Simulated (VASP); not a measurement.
# YSi2Ir2: how cutoff and mesh change the relaxed cell, part 2 of 2

How far does the relaxed cell of YSi2Ir2 depend on cutoff and k mesh? The starting structure is a computed structure from the Materials Project. The first relaxation on each setting starts from this cell expanded by 3 % in volume.

VASP 6.6.1.

Results so far: reference 16.18 Å³ an atom; a cutoff of 250 eV 16.15 Å³ an atom; a 6×6×6 mesh 16.18 Å³ an atom.

**5. Relaxation with a cutoff of 600 eV**

Level of this step: PBEsol; plane waves and PAW (Ir, Y_sv, Si) (VASP).

Against step 2 the input has ENCUT = 600. This run starts from the cell of an earlier relaxation, which isn't shown; the restart sets up the plane waves anew.

Input file INCAR:

```
SYSTEM = YSi2Ir2
PREC = Accurate
ENCUT = 600
EDIFF = 1E-06
NELM = 100
ISMEAR = 1
SIGMA = 0.15
LREAL = .FALSE.
ALGO = Normal
GGA = PS
NBANDS = 24
LASPH = .TRUE.
LORBIT = 11
LWAVE = .FALSE.
LCHARG = .FALSE.
KPAR = 8
IBRION = 2
NSW = 50
ISIF = 3
EDIFFG = -0.006
```

Input file POSCAR:

```
YSi2Ir2
1.0
   -2.0216988032      2.0216988032      4.9485665253
    2.0216988032     -2.0216988032      4.9485665253
    2.0216988032      2.0216988032     -4.9485665253
Ir Y Si
2 1 2
Direct
    0.2500000000      0.7500000000      0.5000000000
    0.7500000000      0.2500000000      0.5000000000
    0.0000000000      0.0000000000      0.0000000000
    0.3788122003      0.3788122003      0.0000000000
    0.6211877997      0.6211877997      0.0000000000
```

Input file KPOINTS:

```
Automatic mesh
0
Gamma
10 10 10
0 0 0
```

The projector-augmented-wave data sets are Ir, Y_sv and Si (PBE family, release 64).

Launch:

```sh
> mpirun -np 8 vasp_std
```

Log:

```text
[... set-up lines as in an earlier step ...]
 entering main loop
       N       E                     dE             d eps       ncg     rms          rms(c)
DAV:   1     0.289324908958E+03    0.28932E+03   -0.18228E+04  4896   0.164E+03
DAV:   2    -0.217542340893E+02   -0.31108E+03   -0.29778E+03  4896   0.412E+02
DAV:   3    -0.450900164729E+02   -0.23336E+02   -0.22860E+02  6912   0.962E+01
DAV:   4    -0.460201810937E+02   -0.93016E+00   -0.92788E+00  7856   0.205E+01
[...]
DAV:  11    -0.436263774129E+02    0.47631E-04   -0.51799E-04  7520   0.170E-01    0.980E-02
DAV:  12    -0.436263761106E+02    0.13023E-05   -0.49259E-05  6912   0.598E-02    0.188E-02
DAV:  13    -0.436263753651E+02    0.74551E-06   -0.58775E-06  6680   0.174E-02
   1 F= -.43626375E+02 E0= -.43625508E+02  d E =-.436264E+02
[...]
reached required accuracy - stopping structural energy minimisation
```

Run time: 31 s. Hardware: 8 MPI ranks of Intel Xeon 6975P-C (Granite Rapids), shared host; peak memory 4.2 GiB; 4 min of CPU time.

From OUTCAR (step 5):

```text
  Total       -0.0004731     -0.0004731     -0.0006428      0.0000000      0.0000000      0.0000000
  in kB       -0.0093696     -0.0093696     -0.0127290      0.0000000      0.0000000      0.0000000
  external PRESSURE =      -0.0104894 kB  Pullay stress =       0.0000000 kB

 POSITION                                       TOTAL-FORCE (eV/Angst)
 -----------------------------------------------------------------------------------
      2.02170     -0.00000      2.47428         0.000000      0.000000      0.000000
     -0.00000      2.02170      2.47428         0.000000      0.000000      0.000000
      0.00000      0.00000      0.00000         0.000000      0.000000      0.000000
      0.00000      0.00000      3.74915        -0.000000     -0.000000      0.001216
      0.00000      0.00000      6.14798         0.000000      0.000000     -0.001216
 -----------------------------------------------------------------------------------
    total drift:                                0.000000     -0.000000      0.000000

  FREE ENERGIE OF THE ION-ELECTRON SYSTEM (eV)
  ---------------------------------------------------
  free  energy   TOTEN  =       -43.6263753651 eV

  energy  without entropy=      -43.6237740501  energy(sigma->0) =      -43.62550826

[... 2 parts as in an earlier step ...]

[... 2 further parts left out ...]
[key lines of the parts left out:]
E-fermi :   8.3698
```

With a cutoff of 600 eV the cell ends at 16.181 Å³ an atom, +0.03 % from the reference.

**6. Relaxation with a 14×14×14 mesh**

Against step 2 the input has a 14×14×14 mesh. This run starts from the cell of an earlier relaxation, which isn't shown; the restart sets up the plane waves anew.

INCAR: that of step 5 with these lines changed.

```diff
@@ -2,3 +2,3 @@
 PREC = Accurate
-ENCUT = 600
+ENCUT = 450
 EDIFF = 1E-06
```

Input file POSCAR:

```
YSi2Ir2
1.0
   -2.0210179760      2.0210179760      4.9505056716
    2.0210179760     -2.0210179760      4.9505056716
    2.0210179760      2.0210179760     -4.9505056716
Ir Y Si
2 1 2
Direct
    0.2500000000      0.7500000000      0.5000000000
    0.7500000000      0.2500000000      0.5000000000
    0.0000000000      0.0000000000      0.0000000000
    0.3788890437      0.3788890437      0.0000000000
    0.6211109563      0.6211109563      0.0000000000
```

Input file KPOINTS:

```
Automatic mesh
0
Gamma
14 14 14
0 0 0
```

Launch:

```sh
> mpirun -np 8 vasp_std
```

Log:

```text
[... set-up lines as in an earlier step ...]
 entering main loop
       N       E                     dE             d eps       ncg     rms          rms(c)
DAV:   1     0.237763385801E+03    0.23776E+03   -0.15424E+04 11712   0.130E+03
DAV:   2    -0.259619783104E+02   -0.26373E+03   -0.25213E+03 11752   0.369E+02
DAV:   3    -0.453003665084E+02   -0.19338E+02   -0.18883E+02 16776   0.832E+01
DAV:   4    -0.460251354882E+02   -0.72477E+00   -0.72318E+00 18408   0.177E+01
[...]
DAV:  11    -0.436249128808E+02    0.46012E-04   -0.52739E-04 18032   0.174E-01    0.983E-02
DAV:  12    -0.436249113034E+02    0.15774E-05   -0.50778E-05 16704   0.603E-02    0.189E-02
DAV:  13    -0.436249105213E+02    0.78209E-06   -0.59596E-06 15840   0.174E-02
   1 F= -.43624911E+02 E0= -.43623878E+02  d E =-.436249E+02
[...]
reached required accuracy - stopping structural energy minimisation
```

The job ended after 34 s (8 MPI ranks; peak memory 4.8 GiB).

OUTCAR, selected parts (step 6):

```text
  Total       -0.0024218     -0.0024218      0.0066607      0.0000000     -0.0000000      0.0000000
  in kB       -0.0479727     -0.0479727      0.1319408      0.0000000     -0.0000000      0.0000000
  external PRESSURE =       0.0119985 kB  Pullay stress =       0.0000000 kB

 POSITION                                       TOTAL-FORCE (eV/Angst)
 -----------------------------------------------------------------------------------
      2.02102     -0.00000      2.47525        -0.000000     -0.000000     -0.000000
     -0.00000      2.02102      2.47525        -0.000000     -0.000000     -0.000000
      0.00000      0.00000      0.00000        -0.000000     -0.000000     -0.000000
      0.00000      0.00000      3.75138         0.000000      0.000000      0.000932
      0.00000      0.00000      6.14963         0.000000      0.000000     -0.000932
 -----------------------------------------------------------------------------------
    total drift:                               -0.000000     -0.000000     -0.000000

  FREE ENERGIE OF THE ION-ELECTRON SYSTEM (eV)
  ---------------------------------------------------
  free  energy   TOTEN  =       -43.6249105213 eV

  energy  without entropy=      -43.6218135198  energy(sigma->0) =      -43.62387819

[... 1 part as in an earlier step ...]

[... 3 further parts left out ...]
[key lines of the parts left out:]
E-fermi :   8.3736
```

With a 14×14×14 mesh the cell ends at 16.176 Å³ an atom, +0.00 % from the reference.

**7. All runs side by side**

```
               run  volume (Å³/atom)  change (%)  pressure left (GPa)  core minutes
         reference            16.177           -                  0.0          18.2
a cutoff of 250 eV            16.147       -0.18                 0.03          8.56
      a 6×6×6 mesh            16.177         0.0                  0.0          8.35
a cutoff of 600 eV            16.181        0.03                  0.0          29.5
   a 14×14×14 mesh            16.176         0.0                  0.0          32.1
```

Core minutes are wall time times ranks, summed over the relaxations behind a row (those for a bulk modulus apart), on shared hosts.

**8. Outcome**

| Property | Result |
| --- | --- |
| volume of the reference | 16.18 Å³/atom |
| volume against the reference, a cutoff of 250 eV | -0.18 % |
| volume against the reference, a 6×6×6 mesh | +0.00 % |
| volume against the reference, a cutoff of 600 eV | +0.03 % |
| volume against the reference, a 14×14×14 mesh | +0.00 % |

**Reading.** The volume moves most with a cutoff of 250 eV: -0.18 % against the reference (450 eV, 10×10×10 mesh). On finer settings it changes by +0.03 % with a cutoff of 600 eV and +0.00 % with a 14×14×14 mesh. The relaxations stop with up to 0.03 GPa left, which at a bulk modulus of 50 GPa, to name a scale, is 0.06 % of the volume, and more along a soft axis. A cell that shrinks at the lower cutoff is the usual mark of Pulay stress, the error that a plane-wave basis makes when it is kept while the volume changes. Further runs on this material are not shown.

[Lines on the potential files, build, host, timing and source positions are cut from VASP's logs without a mark.]

[Logs are printed without paths, hosts, clocks, repeated set-up lines and the standing remarks that a program may print on its own settings, such as how far it seeks lower states.]

[Hosts, paths, dates, database ids (printed as entryN), source tags and the programs' standing remarks are cut or masked in the printed files.]
